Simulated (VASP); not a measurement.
# Re2C (P6_3/mmc) in VASP: a series of runs

Re2C is run at these levels: PBEsol; tasks: relaxation of shape and atoms at fixed volume.

Program: VASP 6.6.1. These are calculated values, not measurements. Logs are shortened: lines on timing, memory, paths and dates and some standing lists are left out, and cuts for length are marked.

### 1 The cell of the first run

The structure is hexagonal, space group P6_3/mmc (No. 194). The conventional cell has a = 2.863 Å, b = 2.863 Å, c = 9.920 Å, α = 90.00°, β = 90.00°, γ = 120.00°. Re (site symmetry 3m) has 3 C at 2.17 Å and 10 Re at 2.71 to 2.86 Å within 2.9 Å. C (site symmetry -6m2) has 6 Re at 2.17 Å and 6 C at 2.86 Å within 2.9 Å.

### 2 Relaxation of shape and atoms at fixed volume, PBEsol (11.73 Å³/atom)

Input file INCAR:

```
SYSTEM = Re2C
PREC = Accurate ; ENCUT = 600
EDIFF = 1E-7 ; ISMEAR = 0
SIGMA = 0.1 ; LREAL = .False.
LASPH = .True. ; NELM = 80
ALGO = Normal ; ISIF = 4
LWAVE = .False. ; LCHARG = .False.
GGA = PS ; IBRION = 2
NSW = 50 ; EDIFFG = -0.01
```

Input file KPOINTS:

```
Automatic mesh
0
Gamma
  15 15 4
  0 0 0
```

Input file POSCAR:

```
Re2C
1.0
    2.8626728622      0.0000000000      0.0000000000
   -1.4313364311      2.4791474214      0.0000000000
    0.0000000000      0.0000000000      9.9198528202
Re C
4 2
Direct
    0.3333333333      0.6666666667      0.6083692004
    0.6666666667      0.3333333333      0.1083692004
    0.6666666667      0.3333333333      0.3916307996
    0.3333333333      0.6666666667      0.8916307996
    0.3333333333      0.6666666667      0.2500000000
    0.6666666667      0.3333333333      0.7500000000
```

Potentials or basis: VASP PAW PBE potentials, release 64 (Re, C).

The run is started by

```sh
$ cat potpaw_PBE.64/Re/POTCAR potpaw_PBE.64/C/POTCAR > POTCAR
$ mpirun -np 1 vasp_std > vasp.out
```

OUTCAR:

```text
SYSTEM = Re2C
   PREC = Accurate
   ENCUT = 600
   EDIFF = 1E-7
   ISMEAR = 0
   LREAL = .False.
   LASPH = .True.
   NELM = 80
   ISIF = 4
   GGA = PS
   IBRION = 2
   NSW = 50
   EDIFFG = -0.01

 ion  position               nearest neighbor table
   1  0.333  0.667  0.608-   6 2.17   6 2.17   6 2.17   3 2.71   3 2.71   3 2.71   4 2.81
   2  0.667  0.333  0.108-   5 2.17   5 2.17   5 2.17   4 2.71   4 2.71   4 2.71   3 2.81
   3  0.667  0.333  0.392-   5 2.17   5 2.17   5 2.17   1 2.71   1 2.71   1 2.71   2 2.81
   4  0.333  0.667  0.892-   6 2.17   6 2.17   6 2.17   2 2.71   2 2.71   2 2.71   1 2.81
   5  0.333  0.667  0.250-   2 2.17   3 2.17   2 2.17   3 2.17   2 2.17   3 2.17
   6  0.667  0.333  0.750-   1 2.17   4 2.17   1 2.17   4 2.17   1 2.17   4 2.17

  LATTYP: Found a hexagonal cell.
 ALAT       =     2.8626728622
 C/A-ratio  =     3.4652415060

  Lattice vectors:

 A1 = (   2.8626728622,   0.0000000000,   0.0000000000)
 A2 = (  -1.4313364311,   2.4791474214,   0.0000000000)
 A3 = (   0.0000000000,   0.0000000000,   9.9198528202)

Analysis of symmetry for initial positions (statically):
=====================================================================
 Subroutine PRICEL returns:
 Original cell was already a primitive cell.

 Routine SETGRP: Setting up the symmetry group for a
 hexagonal supercell.

 Subroutine GETGRP returns: Found 24 space group operations
 (whereof 12 operations were pure point group operations)
 out of a pool of 24 trial point group operations.

The static configuration has the point symmetry D_3d.
 The point group associated with its full space group is D_6h.

Analysis of symmetry for dynamics (positions and initial velocities):
=====================================================================
 Subroutine PRICEL returns:
 Original cell was already a primitive cell.

 Routine SETGRP: Setting up the symmetry group for a
 hexagonal supercell.

 Subroutine GETGRP returns: Found 24 space group operations
 (whereof 12 operations were pure point group operations)
 out of a pool of 24 trial point group operations.

The dynamic configuration has the point symmetry D_3d.
 The point group associated with its full space group is D_6h.

 Subroutine INISYM returns: Found 24 space group operations
 (whereof 12 operations are pure point group operations),
 and found     1 'primitive' translations

----------------------------------------------------------------------------------------

                                     Primitive cell

  volume of cell :      70.4011

  direct lattice vectors                    reciprocal lattice vectors
     2.862672862  0.000000000  0.000000000     0.349323883  0.201682238  0.000000000
    -1.431336431  2.479147421  0.000000000     0.000000000  0.403364476  0.000000000
     0.000000000  0.000000000  9.919852820     0.000000000  0.000000000  0.100807947

  length of vectors
     2.862672862  2.862672862  9.919852820     0.403364476  0.403364476  0.100807947

  position of ions in fractional coordinates (direct lattice)
     0.333333333  0.666666667  0.608369200
     0.666666667  0.333333333  0.108369200
     0.666666667  0.333333333  0.391630800
     0.333333333  0.666666667  0.891630800
     0.333333333  0.666666667  0.250000000
     0.666666667  0.333333333  0.750000000

  ion indices of the primitive-cell ions
   primitive index   ion index
                 1           1
                 2           2
                 3           3
                 4           4
                 5           5
                 6           6

----------------------------------------------------------------------------------------

 KPOINTS: Automatic mesh

Automatic generation of k-mesh.
 Grid dimensions read from file:
 generate k-points for:   15   15    4

 Generating k-lattice:

  Cartesian coordinates                     Fractional coordinates (reciprocal lattice)
     0.023288259  0.013445483  0.000000000     0.066666667  0.000000000  0.000000000
     0.000000000  0.026890965  0.000000000     0.000000000  0.066666667  0.000000000
     0.000000000  0.000000000  0.025201987     0.000000000  0.000000000  0.250000000

  Length of vectors
     0.026890965  0.026890965  0.025201987

  Shift w.r.t. Gamma in fractional coordinates (k-lattice)
     0.000000000  0.000000000  0.000000000

 Subroutine IBZKPT returns following result:
 ===========================================

 Found     81 irreducible k-points:

 Following reciprocal coordinates:
            Coordinates               Weight
  0.000000  0.000000  0.000000      1.000000
  0.066667  0.000000  0.000000      6.000000
  0.133333 -0.000000  0.000000      6.000000
  0.200000  0.000000  0.000000      6.000000
  0.266667 -0.000000  0.000000      6.000000
  0.333333  0.000000  0.000000      6.000000
[... 16 lines left out ...]
  0.333333  0.200000  0.000000     12.000000
  0.400000  0.200000  0.000000      6.000000
 [... further k-points ...]
   k-points           NKPTS =     81   k-points in BZ     NKDIM =     81   number of bands    NBANDS=     22
   number of dos      NEDOS =    301   number of ions     NIONS =      6
   total plane-waves  NPLWV =  46080
   dimension x,y,z NGX =    24 NGY =   24 NGZ =   80
   dimension x,y,z NGXF=    48 NGYF=   48 NGZF=  160
   ions per type =               4   2
   NGX,Y,Z   is equivalent  to a cutoff of  13.94, 13.94, 13.41 a.u.
   NGXF,Y,Z  is equivalent  to a cutoff of  27.88, 27.88, 26.81 a.u.
 SYSTEM =  Re2C
   PREC   = accura    normal or accurate (medium, high low for compatibility)
   ISTART =      0    job   : 0-new  1-cont  2-samecut
   ICHARG =      2    charge: 1-file 2-atom 10-const
   ISPIN  =      1    spin polarized calculation?
   LNONCOLLINEAR =      F non collinear calculations
   LSORBIT =      F    spin-orbit coupling
   LASPH  =      T    aspherical Exc in radial PAW
   ENCUT  =  600.0 eV  44.10 Ry    6.64 a.u.   5.72  5.72 19.81*2*pi/ulx,y,z
   NELM   =     80;   NELMIN=  2; NELMDL= -5     # of ELM steps
   EDIFF  = 0.1E-06   stopping-criterion for ELM
   LREAL  =      F    real-space projection
   EDIFFG = -.1E-01   stopping-criterion for IOM
   NSW    =     50    number of steps for IOM
   IBRION =      2    ionic relax: 0-MD 1-quasi-New 2-CG
   NFREE  =      1    steps in history (QN), initial steepest desc. (CG)
   ISIF   =      4    stress and relaxation
   ISYM   =      2    0-nonsym 1-usesym 2-fastsym
   POTIM  = 0.5000    time-step for ionic-motion
   TEBEG  =    0.0;   TEEND  =   0.0 temperature during run
   PSTRESS=    0.0 pullay stress
   NELECT =      36.0000    total number of electrons
   NUPDOWN=      -1.0000    fix difference up-down
   EMIN   =  10.00;   EMAX   =-10.00  energy-range for DOS
   EFERMI =   0.00;   METHOD = LEGACY
   ISMEAR =     0;   SIGMA  =   0.10  broadening in eV -4-tet -1-fermi 0-gaus
   EFERMI_NEDOS =   21; number of points for ismear=-14 and -15
   IALGO  =     38    algorithm
   IMIX   =      4    mixing-type and parameters
     AMIX     =   0.40;   BMIX     =  1.00
     AMIX_MAG =   1.60;   BMIX_MAG =  1.00
  volume/ion in A,a.u.               =      11.73        79.18
  Fermi-wavevector in a.u.,A,eV,Ry     =   1.309129  2.473896 23.317932  1.713820
  Thomas-Fermi vector in A             =   2.439749
   LORBIT       =      0    0 simple, 1 ext, 2 COOP (PROOUT), +10 PAW based schemes
   GGA     = PS    functional components
   LHFCALC =     F    Hartree Fock is set to
   AEXX    =    0.0000 exact exchange contribution
   IVDW    =     0    specifies the selected vdW correction
   LEPSILON=     F    determine dielectric tensor
   LRPA    =     F    only Hartree local field effects (RPA)
 conjugate gradient relaxation of ions
 non-spin polarized calculation
 Gauss-broadening in eV      SIGMA  =   0.10
  energy-cutoff  :      600.00
  volume of cell :       70.40
 maximum number of plane-waves:      2374
 NGX is ok and might be reduce to    24
   NGX = 11   NGY = 11   NGZ = 39

--------------------------------------- Ionic step        1  -------------------------------------------

 number of electron      36.0000000 magnetization

 Free energy of the ion-electron system (eV)
  ---------------------------------------------------
  ext. energy  EPLUGINS =         0.00000000
  ---------------------------------------------------
  free energy    TOTEN  =       -73.26117956 eV

  energy without entropy =      -73.25558680  energy(sigma->0) =      -73.25838318

------------------------ aborting loop because EDIFF is reached ----------------------------------------

  FORCE on cell =-STRESS in cart. coord.  units (eV):
  Direction    XX          YY          ZZ          XY          YZ          ZX
  --------------------------------------------------------------------------------------
  -------------------------------------------------------------------------------------
  Total       -4.3857621     -4.3857621     -5.1402031     -0.0000000      0.0000000      0.0000000
  in kB      -99.8105268    -99.8105268   -116.9799848     -0.0000000      0.0000000      0.0000000
  external PRESSURE =    -105.5336795 kB  Pullay stress =       0.0000000 kB
[... 65 lines left out ...]
  energy  without entropy=      -73.2549788124  energy(sigma->0) =      -73.25786881

--------------------------------------- Ionic step        3  -------------------------------------------

 number of electron      36.0000000 magnetization

 Free energy of the ion-electron system (eV)
  ---------------------------------------------------
  ext. energy  EPLUGINS =         0.00000000
  ---------------------------------------------------
  free energy    TOTEN  =       -73.26202772 eV

  energy without entropy =      -73.25636664  energy(sigma->0) =      -73.25919718

 E-fermi :   8.4133     XC(G=0): -13.7729

 val. band max:        8.3889314862   @ k =   0.2667   0.1333   0.0000
 cond. band min:       8.4185433224   @ k =   0.2000   0.0667   0.5000
 fundamental gap:      0.0296118362
 Fermi energy:         8.4133034303

 k-point     1 :       0.0000    0.0000    0.0000
  band No.  band energies     occupation
      1      -5.9291      2.00000
      2      -5.2831      2.00000
      3      -1.1158      2.00000
      4       0.1726      2.00000
      5       2.5684      2.00000
      6       3.0504      2.00000
[... 574 lines left out ...]
      6       2.4829      2.00000
[... 14 lines left out ...]
     21      11.0314      0.00000
     22      11.2660      0.00000

 [... further k-points ...]

------------------------ aborting loop because EDIFF is reached ----------------------------------------

  FORCE on cell =-STRESS in cart. coord.  units (eV):
  Direction    XX          YY          ZZ          XY          YZ          ZX
  --------------------------------------------------------------------------------------
  -------------------------------------------------------------------------------------
  Total       -4.6098209     -4.6098209     -4.5859452      0.0000000     -0.0000000      0.0000000
  in kB     -104.9096240   -104.9096240   -104.3662657      0.0000000     -0.0000000      0.0000000
  external PRESSURE =    -104.7285045 kB  Pullay stress =       0.0000000 kB
[... 21 lines left out ...]
  FREE ENERGIE OF THE ION-ELECTRON SYSTEM (eV)
  ---------------------------------------------------
  free  energy   TOTEN  =       -73.2620277212 eV

  energy  without entropy=      -73.2563666394  energy(sigma->0) =      -73.25919718

 reached required accuracy - stopping structural energy minimisation
```

Run time: 11 min. Hardware: 1 thread of Oxide Virtual Turin-like, shared host; peak memory 0.27 GiB.

What came out:

```
Free energy                  : -73.2620 eV
Energy gained by relaxing    : 0.1 meV/atom
Ionic steps                  : 3
Pressure after relaxing      : -10.5 GPa
Largest force after relaxing : 0.006 eV/Å
Band gap on the k mesh       : zero (bands 18 and 19 overlap by 3.16 eV)
```

Forces on the atoms (eV/Å):
```
Re   0.000  0.000 -0.006
Re   0.000  0.000 -0.006
Re   0.000  0.000  0.006
Re   0.000  0.000  0.006
C    0.000  0.000  0.000
C    0.000  0.000  0.000
```

Step by step:
```tsv
step	energy change (eV)	largest force (eV/Å)	pressure (GPa)	volume (Å³)
1	0.0000	0.0608	-10.55	70.40
2	0.0004	0.0640	-10.36	70.40
3	-0.0008	0.0063	-10.47	70.40
```

Final structure:
```cif
data_structure
_symmetry_space_group_name_H-M 'P 1'
_symmetry_Int_Tables_number 1
_cell_length_a 2.8653
_cell_length_b 2.8653
_cell_length_c 9.9017
_cell_angle_alpha 90.000
_cell_angle_beta 90.000
_cell_angle_gamma 120.000
_cell_volume 70.40
loop_
_atom_site_label
_atom_site_type_symbol
_atom_site_fract_x
_atom_site_fract_y
_atom_site_fract_z
_atom_site_occupancy
Re1 Re 0.33333 0.66667 0.60824 1
Re2 Re 0.66667 0.33333 0.10824 1
Re3 Re 0.66667 0.33333 0.39176 1
Re4 Re 0.33333 0.66667 0.89176 1
C1 C 0.33333 0.66667 0.25000 1
C2 C 0.66667 0.33333 0.75000 1
```

Caveat: the PAW data sets were made with another functional, which shifts forces and pressure a little; spin-orbit coupling is left out, which moves the levels of the heavy elements.

### 3 Relaxation of shape and atoms at fixed volume, PBEsol (12.08 Å³/atom)

This run uses another cell than the first one, of 12.08 Å³/atom.

Input file INCAR:

```
SYSTEM = Re2C
PREC = Accurate ; ENCUT = 600
EDIFF = 1E-7 ; ISMEAR = 0
SIGMA = 0.1 ; LREAL = .FALSE.
LASPH = .TRUE. ; NELM = 60
ALGO = Normal ; ISIF = 4
LWAVE = .FALSE. ; LCHARG = .FALSE.
GGA = PS ; IBRION = 2
NSW = 50 ; EDIFFG = -0.01
```

Input file KPOINTS:

```
regular mesh
0
G
  15 15 4
  0 0 0
```

Input file POSCAR:

```
Re2C
1.0
    2.8928783094      0.0000000000      0.0000000000
   -1.4464391547      2.5053061060      0.0000000000
    0.0000000000      0.0000000000      9.9967074023
Re C
4 2
Direct
    0.3333333333      0.6666666667      0.6085105943
    0.6666666667      0.3333333333      0.1085105943
    0.6666666667      0.3333333333      0.3914894057
    0.3333333333      0.6666666667      0.8914894057
    0.3333333333      0.6666666667      0.2500000000
    0.6666666667      0.3333333333      0.7500000000
```

Potentials or basis: VASP PAW PBE potentials, release 64 (Re, C).

The run is started by

```sh
$ cat potpaw_PBE.64/Re/POTCAR potpaw_PBE.64/C/POTCAR > POTCAR
$ mpirun -np 1 vasp_std > vasp.out
```

OUTCAR:

```text
SYSTEM = Re2C
   PREC = Accurate
   ENCUT = 600
   EDIFF = 1E-7
   ISMEAR = 0
   LREAL = .FALSE.
   LASPH = .TRUE.
   NELM = 60
   ISIF = 4
   GGA = PS
   IBRION = 2
   NSW = 50
   EDIFFG = -0.01

 ion  position               nearest neighbor table
   1  0.333  0.667  0.609-   6 2.19   6 2.19   6 2.19   3 2.74   3 2.74   3 2.74   4 2.83
   2  0.667  0.333  0.109-   5 2.19   5 2.19   5 2.19   4 2.74   4 2.74   4 2.74   3 2.83
   3  0.667  0.333  0.391-   5 2.19   5 2.19   5 2.19   1 2.74   1 2.74   1 2.74   2 2.83
   4  0.333  0.667  0.891-   6 2.19   6 2.19   6 2.19   2 2.74   2 2.74   2 2.74   1 2.83
   5  0.333  0.667  0.250-   2 2.19   3 2.19   2 2.19   3 2.19   2 2.19   3 2.19
   6  0.667  0.333  0.750-   1 2.19   4 2.19   1 2.19   4 2.19   1 2.19   4 2.19

  LATTYP: Found a hexagonal cell.
 ALAT       =     2.8928783094
 C/A-ratio  =     3.4556266573

  Lattice vectors:

 A1 = (   2.8928783094,   0.0000000000,   0.0000000000)
[... 395 lines left out ...]
  free energy    TOTEN  =       -73.06092714 eV

  energy without entropy =      -73.05501744  energy(sigma->0) =      -73.05797229

 E-fermi :   8.0395     XC(G=0): -13.6180

 val. band max:        8.0106698165   @ k =   0.2667   0.1333   0.0000
 cond. band min:       8.0432470291   @ k =   0.2000   0.0667   0.5000
 fundamental gap:      0.0325772126
 Fermi energy:         8.0395390123

 k-point     1 :       0.0000    0.0000    0.0000
  band No.  band energies     occupation
      1      -6.0616      2.00000
      2      -5.4526      2.00000
      3      -1.2694      2.00000
      4       0.0258      2.00000
      5       2.4194      2.00000
      6       2.7946      2.00000
[... 589 lines left out ...]
     21      10.5297      0.00000
     22      10.7705      0.00000

 [... further k-points ...]

------------------------ aborting loop because EDIFF is reached ----------------------------------------

  FORCE on cell =-STRESS in cart. coord.  units (eV):
  Direction    XX          YY          ZZ          XY          YZ          ZX
  --------------------------------------------------------------------------------------
  -------------------------------------------------------------------------------------
  Total       -9.4224118     -9.4224118     -9.4319849      0.0000000      0.0000000     -0.0000000
  in kB     -208.3649751   -208.3649751   -208.5766731      0.0000000      0.0000000     -0.0000000
  external PRESSURE =    -208.4355411 kB  Pullay stress =       0.0000000 kB
[... 21 lines left out ...]
  FREE ENERGIE OF THE ION-ELECTRON SYSTEM (eV)
  ---------------------------------------------------
  free  energy   TOTEN  =       -73.0609271362 eV

  energy  without entropy=      -73.0550174394  energy(sigma->0) =      -73.05797229

 reached required accuracy - stopping structural energy minimisation
```

OSZICAR:

```text
N       E                     dE             d eps       ncg     rms          rms(c)
DAV:   1     0.380657544343E+03    0.38066E+03   -0.16263E+04  6188   0.216E+03
DAV:   2    -0.506881859747E+01   -0.38573E+03   -0.36913E+03  6678   0.103E+03
DAV:   3    -0.673439557640E+02   -0.62275E+02   -0.58368E+02  6730   0.589E+02
[... 48 lines left out ...]
   5 F= -.73060917E+02 E0= -.73057962E+02  d E =0.417403E-05
       N       E                     dE             d eps       ncg     rms          rms(c)
DAV:   1    -0.730609231800E+02   -0.62670E-05   -0.15365E-03  5526   0.352E-01    0.111E-02
DAV:   2    -0.730609271146E+02   -0.39346E-05   -0.48214E-05  5720   0.178E-01    0.511E-03
DAV:   3    -0.730609272322E+02   -0.11760E-06   -0.67768E-06  6512   0.295E-02    0.330E-03
DAV:   4    -0.730609271362E+02    0.95996E-07   -0.30003E-07  3490   0.856E-03
   6 F= -.73060927E+02 E0= -.73057972E+02  d E =-.612794E-05
```

Wall time 12 min (1 thread of Oxide Virtual Turin-like, shared host); peak memory 0.27 GiB.

Results:

- Free energy: -73.0609 eV
- Energy gained by relaxing: 0.1 meV/atom
- Ionic steps: 6
- Pressure after relaxing: -20.8 GPa
- Band gap on the k mesh: zero (bands 18 and 19 overlap by 3.01 eV)

Step by step:
```tsv
step	energy change (eV)	largest force (eV/Å)	pressure (GPa)	volume (Å³)
1	0.0000	0.0389	-20.93	72.45
2	0.0002	0.0209	-20.72	72.45
3	-0.0008	0.0114	-20.83	72.45
4	-0.0008	0.0131	-20.84	72.45
5	-0.0008	0.0151	-20.86	72.45
6	-0.0008	0.0004	-20.84	72.45
```

Final structure:
```
Re C
1.0
     2.89551    0.00000    0.00000
    -1.44776    2.50759    0.00000
     0.00000    0.00000    9.97853
Re C
4 2
Direct
  0.33333 0.66667 0.60840
  0.66667 0.33333 0.10840
  0.66667 0.33333 0.39160
  0.33333 0.66667 0.89160
  0.33333 0.66667 0.25000
  0.66667 0.33333 0.75000
```

Caveat: the PAW data sets were made with another functional, which shifts forces and pressure a little; spin-orbit coupling is left out, which moves the levels of the heavy elements.

[end of part 1 of 2]

The gap in the log of VASP goes by the Fermi energy; the results here count the filled bands.